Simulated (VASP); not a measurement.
# HgBr2: the relaxed cell at several levels, part 2 of 3

Which functional gives the lattice of HgBr2 as experiment finds it, and is a dearer one worth its cost? LASPH is on for some levels and off for others; the table marks which. The start is a cell from a database of measured crystal structures.

VASP 6.6.1, plane waves and PAW; the level of theory is named at each step.

So far. Step 2 (Relaxation with PBEsol): It ends with a largest force of 0.007 eV/Å and a pressure of 0.01 GPa. The volume lies -1.3 % from that of the database's start, which holds the thermal and zero-point expansion of its experiment. The conventional cell has a = 4.487, b = 6.794 and c = 12.713 Å.

### Step 3. Relaxation with LDA

This step: LDA; plane waves and PAW (Hg, Br) (VASP 6.6.1).

LDA, the lowest rung, knows the local density alone.

File INCAR:

```
SYSTEM = HgBr2
PREC = Accurate
ENCUT = 520
EDIFF = 1E-06
NELM = 100
ISMEAR = -1
SIGMA = 0.05
LREAL = .FALSE.
ALGO = Normal
GGA = CA
NBANDS = 32
LORBIT = 11
LWAVE = .FALSE.
LCHARG = .FALSE.
KPAR = 2
IBRION = 2
NSW = 60
ISIF = 3
EDIFFG = -0.01
```

File POSCAR:

```
HgBr2
1.0
    2.3140000000     -3.4010000000      0.0000000000
    2.3140000000      3.4010000000      0.0000000000
    0.0000000000      0.0000000000     12.4760000000
Hg Br
2 4
Direct
    0.8313000000      0.1687000000      0.4959000000
    0.1687000000      0.8313000000      0.9959000000
    0.0994000000      0.9006000000      0.3654000000
    0.9006000000      0.0994000000      0.8654000000
    0.4363000000      0.5637000000      0.1267000000
    0.5637000000      0.4363000000      0.6267000000
```

File KPOINTS:

```
Automatic mesh
0
Gamma
6 6 2
0 0 0
```

Potentials, in the order of the species: Hg and Br (PBE family, release 64).

Launch:

```sh
mpirun -np 2 vasp_std
```

The program printed:

```text
[banner, memory and clock lines left out]
running    2 mpi-ranks, on    1 nodes
 distrk:  each k-point on    1 cores,    2 groups
 distr:  one band on    1 cores,    1 groups

 POSCAR found type information on POSCAR HgBr
 POSCAR found :  2 types and       6 ions
 [... a notice as in an earlier step ...]

 LDA part: xc-table for (Slater(with rela. corr.)+CA(PZ))
 , standard interpolation
 POSCAR, INCAR and KPOINTS ok, starting setup
 FFT: planning ... GRIDC
 FFT: planning ... GRID_SOFT
 FFT: planning ... GRID
 WAVECAR not read
 entering main loop
       N       E                     dE             d eps       ncg     rms          rms(c)
DAV:   1     0.379365823627E+03    0.37937E+03   -0.23016E+04  1664   0.141E+03
DAV:   2     0.141862747297E+02   -0.36518E+03   -0.35460E+03  2016   0.307E+02
DAV:   3    -0.139277088932E+02   -0.28114E+02   -0.27971E+02  2008   0.843E+01
DAV:   4    -0.142584383131E+02   -0.33073E+00   -0.33049E+00  1792   0.100E+01
DAV:   5    -0.142621787496E+02   -0.37404E-02   -0.37399E-02  2016   0.102E+00    0.131E+01
DAV:   6    -0.129898137618E+02    0.12724E+01   -0.27435E+00  1936   0.203E+01    0.104E+01
DAV:   7    -0.129433089871E+02    0.46505E-01   -0.12972E+00  1856   0.616E+00    0.449E+00
DAV:   8    -0.129263208140E+02    0.16988E-01   -0.26605E-01  1784   0.478E+00    0.694E-01
DAV:   9    -0.129203930249E+02    0.59278E-02   -0.29684E-02  1744   0.186E+00    0.250E-01
DAV:  10    -0.129204404685E+02   -0.47444E-04   -0.25026E-03  1952   0.272E-01    0.159E-01
DAV:  11    -0.129204184087E+02    0.22060E-04   -0.17883E-04  1744   0.106E-01    0.474E-02
DAV:  12    -0.129204260109E+02   -0.76022E-05   -0.40664E-05  1800   0.357E-02    0.173E-02
DAV:  13    -0.129204246682E+02    0.13427E-05   -0.37688E-06  1520   0.123E-02    0.716E-03
DAV:  14    -0.129204248822E+02   -0.21398E-06   -0.67272E-07   952   0.429E-03
   1 F= -.12920425E+02 E0= -.12920425E+02  d E =-.129204E+02
 curvature:   0.00 expect dE= 0.000E+00 dE for cont linesearch  0.000E+00
 trial: gam= 0.00000 g(F)=  0.730E-02 g(S)=  0.262E-01 ort = 0.000E+00 (trialstep = 0.100E+01)
 search vector abs. value=  0.335E-01
 bond charge predicted
       N       E                     dE             d eps       ncg     rms          rms(c)
DAV:   1    -0.131671632875E+02   -0.24674E+00   -0.60095E+00  1664   0.168E+01    0.304E+00
DAV:   2    -0.129777335004E+02    0.18943E+00   -0.49060E-01  1704   0.613E+00    0.942E-01
DAV:   3    -0.129547474106E+02    0.22986E-01   -0.67372E-02  1848   0.151E+00    0.886E-01
DAV:   4    -0.129514230851E+02    0.33243E-02   -0.68831E-03  1760   0.519E-01    0.181E-01
DAV:   5    -0.129507715246E+02    0.65156E-03   -0.24434E-03  1968   0.432E-01    0.135E-01
DAV:   6    -0.129507800746E+02   -0.85500E-05   -0.29930E-04  1760   0.112E-01    0.220E-02
DAV:   7    -0.129507762578E+02    0.38168E-05   -0.57495E-05  1728   0.720E-02    0.170E-02
DAV:   8    -0.129507763395E+02   -0.81716E-07   -0.45170E-06  1776   0.134E-02
   2 F= -.12950776E+02 E0= -.12950776E+02  d E =-.303515E-01
[... from here on, the cycles between the ionic steps are left out ...]
   3 F= -.12997249E+02 E0= -.12997249E+02  d E =-.768246E-01
   4 F= -.13011089E+02 E0= -.13011089E+02  d E =-.138399E-01
   5 F= -.13042406E+02 E0= -.13042406E+02  d E =-.451561E-01
   6 F= -.13066674E+02 E0= -.13066674E+02  d E =-.694248E-01
   7 F= -.13066755E+02 E0= -.13066755E+02  d E =-.695055E-01
   8 F= -.13067153E+02 E0= -.13067153E+02  d E =-.397672E-03
   9 F= -.13068298E+02 E0= -.13068298E+02  d E =-.154296E-02
  10 F= -.13070367E+02 E0= -.13070367E+02  d E =-.361225E-02
  11 F= -.13073649E+02 E0= -.13073649E+02  d E =-.689445E-02
  12 F= -.13076736E+02 E0= -.13076736E+02  d E =-.998080E-02
  13 F= -.13077561E+02 E0= -.13077561E+02  d E =-.825354E-03
  14 F= -.13079249E+02 E0= -.13079249E+02  d E =-.251282E-02
  15 F= -.13079063E+02 E0= -.13079063E+02  d E =-.232772E-02
  16 F= -.13079754E+02 E0= -.13079754E+02  d E =-.301774E-02
  17 F= -.13080176E+02 E0= -.13080176E+02  d E =-.422334E-03
  18 F= -.13080852E+02 E0= -.13080851E+02  d E =-.109799E-02
  19 F= -.13081462E+02 E0= -.13081462E+02  d E =-.610657E-03
  20 F= -.13082793E+02 E0= -.13082793E+02  d E =-.194178E-02
  21 F= -.13083164E+02 E0= -.13083164E+02  d E =-.231250E-02
  22 F= -.13083386E+02 E0= -.13083386E+02  d E =-.253498E-02
  23 F= -.13083894E+02 E0= -.13083894E+02  d E =-.507627E-03
  24 F= -.13084022E+02 E0= -.13084022E+02  d E =-.635918E-03
  25 F= -.13084213E+02 E0= -.13084213E+02  d E =-.190792E-03
  26 F= -.13084229E+02 E0= -.13084229E+02  d E =-.206922E-03
  27 F= -.13084461E+02 E0= -.13084461E+02  d E =-.231418E-03
  28 F= -.13084737E+02 E0= -.13084737E+02  d E =-.507964E-03
  29 F= -.13084833E+02 E0= -.13084833E+02  d E =-.952603E-04
  30 F= -.13084975E+02 E0= -.13084975E+02  d E =-.238190E-03
 curvature:  -4.45 expect dE=-0.180E-03 dE for cont linesearch -0.509E-06
 ZBRENT: extrapolating
 opt :   1.0796  next Energy=   -13.084976 (dE=-0.239E-03)
 bond charge predicted
       N       E                     dE             d eps       ncg     rms          rms(c)
DAV:   1    -0.130849882953E+02   -0.13039E-04   -0.98349E-04  1664   0.173E-01    0.223E-02
DAV:   2    -0.130849802385E+02    0.80568E-05   -0.35792E-05  1872   0.424E-02    0.977E-03
DAV:   3    -0.130849777545E+02    0.24840E-05   -0.30793E-06  1408   0.107E-02    0.679E-03
DAV:   4    -0.130849770900E+02    0.66451E-06   -0.13784E-06   856   0.690E-03
  31 F= -.13084977E+02 E0= -.13084977E+02  d E =-.239810E-03
 curvature:  -4.29 expect dE=-0.149E-03 dE for cont linesearch -0.254E-05
 trial: gam=-0.11532 g(F)=  0.167E-04 g(S)=  0.180E-04 ort = 0.451E-04 (trialstep = 0.422E+00)
 search vector abs. value=  0.699E-04
 reached required accuracy - stopping structural energy minimisation
```

Run time: 17 min. Hardware: 2 MPI ranks of AMD EPYC 7R43, shared host; peak memory 0.67 GiB.

OUTCAR, selected parts (step 3):

```text
 Found     26 irreducible k-points:

   NELECT =      52.0000    total number of electrons

 E-fermi :   1.1946

 k-point     1 :       0.0000    0.0000    0.0000
  band No.  band energies     occupation
    ...
     22      -0.2041      2.00000
     23      -0.1384      2.00000
     24       0.0201      2.00000
     25       0.1383      2.00000
     26       0.3115      2.00000
     27       1.9110      0.00000
     28       3.4474      0.00000
     29       4.8995      0.00000
     30       4.9510      0.00000
     31       7.0136      0.00000
    ...

 k-point     2 :       0.1667    0.0000    0.0000
  band No.  band energies     occupation
    ...
     22      -0.5947      2.00000
     23      -0.5436      2.00000
     24      -0.0898      2.00000
     25       0.0645      2.00000
     26       0.3006      2.00000
     27       2.6707      0.00000
     28       3.3497      0.00000
     29       5.6588      0.00000
     30       5.7460      0.00000
     31       6.6048      0.00000
    ...

  Total       -0.0143183     -0.0432318      0.0127398      0.0000000      0.0000000      0.0000000
  in kB       -0.1346864     -0.4066639      0.1198384      0.0000000      0.0000000      0.0000000
  external PRESSURE =      -0.1405039 kB  Pullay stress =       0.0000000 kB

  energy-cutoff  :      520.00
  volume of cell :      170.33
      direct lattice vectors                 reciprocal lattice vectors
     2.104456968 -3.385318541  0.000000000     0.237590983 -0.147696589  0.000000000
     2.104456968  3.385318541  0.000000000     0.237590983  0.147696589  0.000000000
     0.000000000  0.000000000 11.953885237     0.000000000  0.000000000  0.083654810

 POSITION                                       TOTAL-FORCE (eV/Angst)
 -----------------------------------------------------------------------------------
      2.10446     -2.29659      5.92666         0.000000      0.004636      0.008540
      2.10446      2.29659     11.90360         0.000000     -0.004636      0.008540
      2.10446      2.44566      4.35039         0.000000     -0.004323     -0.005700
      2.10446     -2.44566     10.32733         0.000000      0.004323     -0.005700
      2.10446      0.27024      1.53339         0.000000      0.004413     -0.002840
      2.10446     -0.27024      7.51033         0.000000     -0.004413     -0.002840
 -----------------------------------------------------------------------------------
    total drift:                                0.000000      0.000000     -0.000552

  FREE ENERGIE OF THE ION-ELECTRON SYSTEM (eV)
  ---------------------------------------------------
  free  energy   TOTEN  =       -13.0849770900 eV

  energy  without entropy=      -13.0849770619  energy(sigma->0) =      -13.08497708

 total charge
# of ion       s       p       d       tot
------------------------------------------
    1        0.644   0.320   9.445  10.408
    2        0.644   0.320   9.445  10.408
    3        1.617   3.149   0.022   4.787
    4        1.617   3.149   0.022   4.787
    5        1.616   3.149   0.021   4.786
    6        1.616   3.149   0.021   4.786
--------------------------------------------------
tot          7.754  13.235  18.975  39.964

[... 9 parts as in an earlier step ...]

[... 5 further parts left out ...]
```

CONTCAR:

```
HgBr2
   1.00000000000000
     2.1044569677214837   -3.3853185408743780    0.0000000000000000
     2.1044569677214837    3.3853185408743780    0.0000000000000000
     0.0000000000000000    0.0000000000000000   11.9538852367566122
  Hg              Br
     2     4
Direct
     0.8391986588923046    0.1608013411076957    0.4957935387069847
     0.1608013411076957    0.8391986588923046    0.9957935387069849
     0.1387847488307530    0.8612152511692468    0.3639309069823262
     0.8612152511692468    0.1387847488307530    0.8639309069823258
     0.4600868575573719    0.5399131424426283    0.1282755543106887
     0.5399131424426283    0.4600868575573719    0.6282755543106886
```

The PAW data sets were made with PBE, though LDA sets exist; this is a small mismatch. After so large a change of volume the plane waves of the start cell no longer fit, so the final stress carries a basis-set error.

The steps of the relaxation (22 of 31):

```
step  energy less that of the first step (eV)  largest force (eV/Å)  pressure (GPa)  volume (Å³)
   1                                   0.0000                0.2090           -0.72       196.37
   2                                  -0.0304                0.2633           -0.35       192.20
   4                                  -0.0907                0.4090            0.92       179.42
   5                                  -0.1220                0.2651            0.55       177.03
   7                                  -0.1463                0.0819            0.02       171.89
   8                                  -0.1467                0.0799            0.01       171.92
  10                                  -0.1499                0.0621           -0.02       172.12
  11                                  -0.1532                0.0774           -0.06       172.40
  12                                  -0.1563                0.1515           -0.15       172.92
  14                                  -0.1588                0.0691           -0.03       172.51
  15                                  -0.1586                0.1079            0.18       171.89
  17                                  -0.1598                0.0533            0.02       172.30
  18                                  -0.1604                0.0671           -0.14       172.54
  20                                  -0.1624                0.0246           -0.04       171.78
  21                                  -0.1627                0.0804            0.13       170.64
  22                                  -0.1630                0.0519            0.07       171.07
  24                                  -0.1636                0.0283           -0.05       170.88
  25                                  -0.1638                0.0138            0.03       170.61
  27                                  -0.1640                0.0168            0.00       170.58
  28                                  -0.1643                0.0291           -0.10       170.70
  30                                  -0.1646                0.0103           -0.02       170.34
  31                                  -0.1646                0.0097           -0.01       170.33
```

```
conventional cell, symmetrised  before   after   change
                         a (Å)   4.628   4.209   -9.1 %
                         b (Å)   6.802   6.771   -0.5 %
                         c (Å)  12.476  11.954   -4.2 %
              volume (Å³/atom)   32.73   28.39  -13.3 %
```

The atoms that moved most (Å, as changes of fractional coordinates times the final cell):

```
atom     dx      dy      dz  length
 Br3  0.000  -0.267  -0.018   0.267
 Br4  0.000   0.267  -0.018   0.267
 Br6  0.000   0.161   0.019   0.162
 Br5  0.000  -0.161   0.019   0.162
 Hg2  0.000   0.053  -0.001   0.053
 Hg1  0.000  -0.053  -0.001   0.053
```

The relaxed structure:

```xyz
6
Lattice="2.1045 -3.3853 0.0000 2.1045 3.3853 0.0000 0.0000 0.0000 11.9539" Properties=species:S:1:pos:R:3 pbc="T T T"
Hg    2.1045   -2.2966    5.9267
Hg    2.1045    2.2966   11.9036
Br    2.1045    2.4457    4.3504
Br    2.1045   -2.4457   10.3273
Br    2.1045    0.2702    1.5334
Br    2.1045   -0.2702    7.5103
```

This step gave:

```
free energy (TOTEN)             : -13.08 eV
Fermi energy                    : 1.195 eV
pressure                        : -0.01405 GPa
valence top at k                : -0.3333, 0.3333, 0
SCF cycles over all ionic steps : 200
gap on the k-mesh               : 1.518 eV
least direct gap on the k-mesh  : 1.599 eV
```

It ends at 28.39 Å³/atom, -13.3 % from the start, with -0.01 GPa left. The conventional cell has a = 4.209, b = 6.771 and c = 11.954 Å. That is far more than a functional's usual error.

(Part 2 of 3 ends here.)

[Lines on the potential files, build, host, timing and source positions are cut from VASP's logs without a mark.]

[Logs are printed without paths, hosts, clocks, repeated set-up lines and the standing remarks that a program may print on its own settings, such as how far it seeks lower states.]

[Hosts, paths, dates, database ids (printed as entryN), source tags and the programs' standing remarks are cut or masked in the printed files.]

[A measured line is paired with the nearest computed mode of its activity, which favours agreement.]

[In band tables of VASP the shares of atoms and orbitals are scaled to a sum of 1 inside the atoms' spheres.]
